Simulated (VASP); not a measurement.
# TlCoF3 (Pm-3m) in VASP: single point with PBEsol

Aim: the single point of TlCoF3 with PBEsol.

Everything below comes from runs of VASP 6.6.1. Logs are shortened: lines on timing, memory, paths and dates and some standing lists are left out, and cuts for length are marked.

## (1) The cell of the first run

It takes space group Pm-3m (No. 221, cubic). Conventional cell: a = 4.200 Å, b = 4.200 Å, c = 4.200 Å, α = 90.00°, β = 90.00°, γ = 90.00°. Tl (site symmetry m-3m) has 12 F at 2.97 Å and 8 Co at 3.64 Å within 3.9 Å. Within 2.8 Å of Co (site symmetry m-3m) lie 6 F at 2.10 Å. Within 2.8 Å of F (site symmetry 4/mmm) lie 2 Co at 2.10 Å.

## (2) Single point, PBEsol, collinear spin, ferromagnetic start

INCAR

```
ALGO = Normal ; EDIFF = 1E-6
ENCUT = 520 ; GGA = PS
ISIF = 2 ; ISMEAR = -1
ISPIN = 2 ; LASPH = True
LCHARG = False ; LMAXMIX = 4
LORBIT = 11 ; LREAL = False
LWAVE = False ; MAGMOM = 0 3.2 0 0 0
NBANDS = 34 ; NELM = 150
PREC = Accurate ; SIGMA = 0.05
```

KPOINTS

```
k-points
0
Gamma
  6 6 6
```

POSCAR

```
TlCoF3
1.0
    4.2003220000      0.0000000000      0.0000000000
    0.0000000000      4.2003220000      0.0000000000
    0.0000000000      0.0000000000      4.2003220000
Tl Co F
1 1 3
Direct
    0.0000000000      0.0000000000      0.0000000000
    0.5000000000      0.5000000000      0.5000000000
    0.0000000000      0.5000000000      0.5000000000
    0.5000000000      0.0000000000      0.5000000000
    0.5000000000      0.5000000000      0.0000000000
```

Potentials or basis: VASP PAW PBE potentials, release 64 (Tl_d, Co, F).

Started as:

```
$ cat potpaw_PBE.64/Tl_d/POTCAR potpaw_PBE.64/Co/POTCAR potpaw_PBE.64/F/POTCAR > POTCAR
$ mpirun -np 1 vasp_std > vasp.out
```

OUTCAR:

```text
EDIFF = 1E-6
   ENCUT = 520
   GGA = PS
   ISIF = 2
   ISMEAR = -1
   ISPIN = 2
   LASPH = True
   LORBIT = 11
   LREAL = False
   NELM = 150
   PREC = Accurate

 ion  position               nearest neighbor table
   1  0.000  0.000  0.000-   3 2.97   4 2.97   5 2.97   3 2.97   4 2.97   3 2.97   5 2.97   3 2.97
                             4 2.97   5 2.97   4 2.97   5 2.97
   2  0.500  0.500  0.500-   3 2.10   4 2.10   5 2.10   5 2.10   4 2.10   3 2.10
   3  0.000  0.500  0.500-   2 2.10   2 2.10   1 2.97   1 2.97   1 2.97   1 2.97
   4  0.500  0.000  0.500-   2 2.10   2 2.10   1 2.97   1 2.97   1 2.97   1 2.97
   5  0.500  0.500  0.000-   2 2.10   2 2.10   1 2.97   1 2.97   1 2.97   1 2.97

  LATTYP: Found a simple cubic cell.
 ALAT       =     4.2003220000

  Lattice vectors:

 A1 = (   4.2003220000,   0.0000000000,   0.0000000000)
 A2 = (   0.0000000000,   4.2003220000,   0.0000000000)
 A3 = (   0.0000000000,   0.0000000000,   4.2003220000)

Analysis of symmetry for initial positions (statically):
=====================================================================
 Subroutine PRICEL returns:
 Original cell was already a primitive cell.

 Routine SETGRP: Setting up the symmetry group for a
 simple cubic supercell.

 Subroutine GETGRP returns: Found 48 space group operations
 (whereof 48 operations were pure point group operations)
 out of a pool of 48 trial point group operations.

The static configuration has the point symmetry O_h .

Analysis of symmetry for dynamics (positions and initial velocities):
=====================================================================
 Subroutine PRICEL returns:
 Original cell was already a primitive cell.

 Routine SETGRP: Setting up the symmetry group for a
 simple cubic supercell.

 Subroutine GETGRP returns: Found 48 space group operations
 (whereof 48 operations were pure point group operations)
 out of a pool of 48 trial point group operations.

The dynamic configuration has the point symmetry O_h .

Analysis of structural, dynamic, and magnetic symmetry:
=====================================================================
 Subroutine PRICEL returns:
 Original cell was already a primitive cell.

 Routine SETGRP: Setting up the symmetry group for a
 simple cubic supercell.

 Subroutine GETGRP returns: Found 48 space group operations
 (whereof 48 operations were pure point group operations)
 out of a pool of 48 trial point group operations.

The overall configuration has the point symmetry O_h .

 Subroutine INISYM returns: Found 48 space group operations
 (whereof 48 operations are pure point group operations),
 and found     1 'primitive' translations

----------------------------------------------------------------------------------------

                                     Primitive cell

  volume of cell :      74.1050

  direct lattice vectors                    reciprocal lattice vectors
     4.200322000  0.000000000  0.000000000     0.238076986  0.000000000  0.000000000
     0.000000000  4.200322000  0.000000000     0.000000000  0.238076986  0.000000000
     0.000000000  0.000000000  4.200322000     0.000000000  0.000000000  0.238076986

  length of vectors
     4.200322000  4.200322000  4.200322000     0.238076986  0.238076986  0.238076986

  position of ions in fractional coordinates (direct lattice)
     0.000000000  0.000000000  0.000000000
     0.500000000  0.500000000  0.500000000
     0.000000000  0.500000000  0.500000000
     0.500000000  0.000000000  0.500000000
     0.500000000  0.500000000  0.000000000

  ion indices of the primitive-cell ions
   primitive index   ion index
                 1           1
                 2           2
                 3           3
                 4           4
                 5           5

----------------------------------------------------------------------------------------

 KPOINTS: k-points

Automatic generation of k-mesh.
 Grid dimensions read from file:
 generate k-points for:    6    6    6

 Generating k-lattice:

  Cartesian coordinates                     Fractional coordinates (reciprocal lattice)
     0.039679498  0.000000000  0.000000000     0.166666667  0.000000000  0.000000000
     0.000000000  0.039679498  0.000000000     0.000000000  0.166666667  0.000000000
     0.000000000  0.000000000  0.039679498     0.000000000  0.000000000  0.166666667

  Length of vectors
     0.039679498  0.039679498  0.039679498

  Shift w.r.t. Gamma in fractional coordinates (k-lattice)
     0.000000000  0.000000000  0.000000000

 Subroutine IBZKPT returns following result:
 ===========================================

 Found     20 irreducible k-points:

 Following reciprocal coordinates:
            Coordinates               Weight
  0.000000  0.000000  0.000000      1.000000
  0.166667  0.000000  0.000000      6.000000
  0.333333  0.000000  0.000000      6.000000
  0.500000  0.000000  0.000000      3.000000
  0.166667  0.166667  0.000000     12.000000
  0.333333  0.166667  0.000000     24.000000
[... 12 lines left out ...]
  0.500000  0.500000  0.333333      6.000000
  0.500000  0.500000  0.500000      1.000000
   k-points           NKPTS =     20   k-points in BZ     NKDIM =     20   number of bands    NBANDS=     34
   number of dos      NEDOS =    301   number of ions     NIONS =      5
   total plane-waves  NPLWV =  32768
   dimension x,y,z NGX =    32 NGY =   32 NGZ =   32
   dimension x,y,z NGXF=    64 NGYF=   64 NGZF=   64
   ions per type =               1   1   3
   NGX,Y,Z   is equivalent  to a cutoff of  12.67, 12.67, 12.67 a.u.
   NGXF,Y,Z  is equivalent  to a cutoff of  25.33, 25.33, 25.33 a.u.
 SYSTEM =  unknown system
   PREC   = accura    normal or accurate (medium, high low for compatibility)
   ISTART =      0    job   : 0-new  1-cont  2-samecut
   ICHARG =      2    charge: 1-file 2-atom 10-const
   ISPIN  =      2    spin polarized calculation?
   LNONCOLLINEAR =      F non collinear calculations
   LSORBIT =      F    spin-orbit coupling
   LASPH  =      T    aspherical Exc in radial PAW
   ENCUT  =  520.0 eV  38.22 Ry    6.18 a.u.   7.81  7.81  7.81*2*pi/ulx,y,z
   NELM   =    150;   NELMIN=  2; NELMDL= -5     # of ELM steps
   EDIFF  = 0.1E-05   stopping-criterion for ELM
   LREAL  =      F    real-space projection
   EDIFFG = 0.1E-04   stopping-criterion for IOM
   NSW    =      0    number of steps for IOM
   IBRION =     -1    ionic relax: 0-MD 1-quasi-New 2-CG
   NFREE  =      0    steps in history (QN), initial steepest desc. (CG)
   ISIF   =      2    stress and relaxation
   ISYM   =      2    0-nonsym 1-usesym 2-fastsym
   POTIM  = 0.5000    time-step for ionic-motion
   TEBEG  =    0.0;   TEEND  =   0.0 temperature during run
   PSTRESS=    0.0 pullay stress
   NELECT =      43.0000    total number of electrons
   NUPDOWN=      -1.0000    fix difference up-down
   EMIN   =  10.00;   EMAX   =-10.00  energy-range for DOS
   EFERMI =   0.00;   METHOD = LEGACY
   ISMEAR =    -1;   SIGMA  =   0.05  broadening in eV -4-tet -1-fermi 0-gaus
   EFERMI_NEDOS =   21; number of points for ismear=-14 and -15
   IALGO  =     38    algorithm
   IMIX   =      4    mixing-type and parameters
     AMIX     =   0.40;   BMIX     =  1.00
     AMIX_MAG =   1.60;   BMIX_MAG =  1.00
  volume/ion in A,a.u.               =      14.82       100.02
  Fermi-wavevector in a.u.,A,eV,Ry     =   1.365469  2.580362 25.368125  1.864505
  Thomas-Fermi vector in A             =   2.491694
   LORBIT       =     11    0 simple, 1 ext, 2 COOP (PROOUT), +10 PAW based schemes
   GGA     = PS    functional components
   LHFCALC =     F    Hartree Fock is set to
   AEXX    =    0.0000 exact exchange contribution
   IVDW    =     0    specifies the selected vdW correction
   LEPSILON=     F    determine dielectric tensor
   LRPA    =     F    only Hartree local field effects (RPA)
 spin polarized calculation
  energy-cutoff  :      520.00
  volume of cell :       74.11
 maximum number of plane-waves:      2011
 NGX is ok and might be reduce to    32
   NGX = 15   NGY = 15   NGZ = 15

 number of electron      42.9999965 magnetization       2.9999295

 Free energy of the ion-electron system (eV)
  ---------------------------------------------------
  ext. energy  EPLUGINS =         0.00000000
  ---------------------------------------------------
  free energy    TOTEN  =       -24.45729483 eV

  energy without entropy =      -24.40828488  energy(sigma->0) =      -24.43278986

 E-fermi :   3.5007     XC(G=0): -10.3842

 val. band max:        3.4568166465   @ k =   0.5000   0.5000   0.0000
 cond. band min:       3.5060431771   @ k =   0.5000   0.5000   0.1667
 fundamental gap:      0.0492265306
 Fermi energy:         3.5006647780

 spin component 1

 k-point     1 :       0.0000    0.0000    0.0000
  band No.  band energies     occupation
      1     -19.7177      1.00000
      2     -19.2184      1.00000
      3     -19.2184      1.00000
      4      -6.6151      1.00000
      5      -6.6151      1.00000
      6      -6.5406      1.00000
[... 25 lines left out ...]
     32      17.3695      0.00000
     33      17.5155      0.00000

 k-point     2 :       0.1667    0.0000    0.0000
  band No.  band energies     occupation
      1     -19.6829      1.00000
      2     -19.2375      1.00000
      3     -19.2175      1.00000
      4      -6.6292      1.00000
      5      -6.5937      1.00000
      6      -6.5623      1.00000
[... 25 lines left out ...]
     32      16.2691      0.00000
     33      17.4892      0.00000
[... 610 lines left out ...]
     32      20.0477      0.00000
     33      20.0477      0.00000

 k-point    20 :       0.5000    0.5000    0.5000
  band No.  band energies     occupation
      1     -19.3124      1.00000
      2     -19.3124      1.00000
      3     -19.3124      1.00000
      4      -6.5548      1.00000
      5      -6.5548      1.00000
      6      -6.5548      1.00000
[... 25 lines left out ...]
     32      21.4405      0.00000
     33      21.4406      0.00000
 Fermi energy:         3.5006647780

 spin component 2

 k-point     1 :       0.0000    0.0000    0.0000
  band No.  band energies     occupation
      1     -19.5484      1.00000
      2     -19.0418      1.00000
      3     -19.0418      1.00000
      4      -6.6150      1.00000
      5      -6.6150      1.00000
      6      -6.5409      1.00000
[... 25 lines left out ...]
     32      17.5865      0.00000
     33      17.8965      0.00000

 k-point     2 :       0.1667    0.0000    0.0000
  band No.  band energies     occupation
      1     -19.5135      1.00000
      2     -19.0624      1.00000
      3     -19.0409      1.00000
      4      -6.6290      1.00000
      5      -6.5936      1.00000
      6      -6.5622      1.00000
[... 25 lines left out ...]
     32      16.6007      0.00000
     33      17.7077      0.00000
[... 610 lines left out ...]
     32      20.1285      0.00000
     33      20.1285      0.00000

 k-point    20 :       0.5000    0.5000    0.5000
  band No.  band energies     occupation
      1     -19.1437      1.00000
      2     -19.1437      1.00000
      3     -19.1437      1.00000
      4      -6.5549      1.00000
      5      -6.5549      1.00000
      6      -6.5549      1.00000
[... 25 lines left out ...]
     32      21.7161      0.00000
     33      21.7768      0.00000
 [bands above 33 left out]

------------------------ aborting loop because EDIFF is reached ----------------------------------------

  FORCE on cell =-STRESS in cart. coord.  units (eV):
  Direction    XX          YY          ZZ          XY          YZ          ZX
  --------------------------------------------------------------------------------------
  -------------------------------------------------------------------------------------
  Total       -2.6862372     -2.6862372     -2.6862372      0.0000000      0.0000000      0.0000000
  in kB      -58.0774037    -58.0774037    -58.0774037      0.0000000      0.0000000      0.0000000
  external PRESSURE =     -58.0774037 kB  Pullay stress =       0.0000000 kB

 VOLUME and BASIS-vectors are now :
 -----------------------------------------------------------------------------
  energy-cutoff  :      520.00
  volume of cell :       74.11
      direct lattice vectors                 reciprocal lattice vectors
     4.200322000  0.000000000  0.000000000     0.238076986  0.000000000  0.000000000
     0.000000000  4.200322000  0.000000000     0.000000000  0.238076986  0.000000000
     0.000000000  0.000000000  4.200322000     0.000000000  0.000000000  0.238076986

 POSITION                                       TOTAL-FORCE (eV/Angst)
 -----------------------------------------------------------------------------------
      0.00000      0.00000      0.00000         0.000000      0.000000      0.000000
      2.10016      2.10016      2.10016         0.000000      0.000000      0.000000
      0.00000      2.10016      2.10016         0.000000      0.000000      0.000000
      2.10016      0.00000      2.10016         0.000000      0.000000      0.000000
      2.10016      2.10016      0.00000         0.000000      0.000000      0.000000
 -----------------------------------------------------------------------------------
    total drift:                                0.000000     -0.000000     -0.000000

  FREE ENERGIE OF THE ION-ELECTRON SYSTEM (eV)
  ---------------------------------------------------
  free  energy   TOTEN  =       -24.4572948284 eV

  energy  without entropy=      -24.4082848825  energy(sigma->0) =      -24.43278986

 total charge

# of ion       s       p       d       tot
------------------------------------------
    1        1.322   0.086   9.677  11.085
    2        0.235   0.278   7.048   7.561
    3        1.734   4.308   0.000   6.042
    4        1.734   4.308   0.000   6.042
    5        1.734   4.308   0.000   6.042
--------------------------------------------------
tot          6.760  13.287  16.725  36.772

 magnetization (x)

# of ion       s       p       d       tot
------------------------------------------
    1        0.000  -0.001  -0.000  -0.001
    2        0.017   0.014   2.670   2.701
    3        0.006   0.079   0.000   0.085
    4        0.006   0.079   0.000   0.085
    5        0.006   0.079   0.000   0.085
--------------------------------------------------
tot          0.034   0.251   2.670   2.954
```

Run time: 38 s. Hardware: 1 thread of Intel Xeon 6975P-C (Granite Rapids), shared host; peak memory 0.25 GiB.

What came out:

```yaml
Free_energy: -24.4573 eV
Pressure: -5.8 GPa
Band_gap_on_the_k_mesh: zero (filled and empty bands overlap)
Net_moment: 3.00 μB per cell
Site_moments: Tl -0.00; Co +2.70; F +0.09 μB
Valence_electrons_inside_the_program's_atomic_spheres: Tl 11.09; Co 7.56; F 6.04
```

Caveat: the cell stands under tension; the PAW data sets were made with another functional, which shifts forces and pressure a little; spin-orbit coupling is left out, which moves the levels of the heavy elements; a cell with one magnetic atom can't hold antiferromagnetic order, which such compounds often take; semilocal functionals often make such compounds metallic where correlation or magnetic order opens a gap, which also shifts bond lengths. With open d or f shells a metallic result of PBEsol can be an artefact of self-interaction; +U or a hybrid may open a gap.

The gap in the log of VASP goes by the Fermi energy; the results here count the filled bands.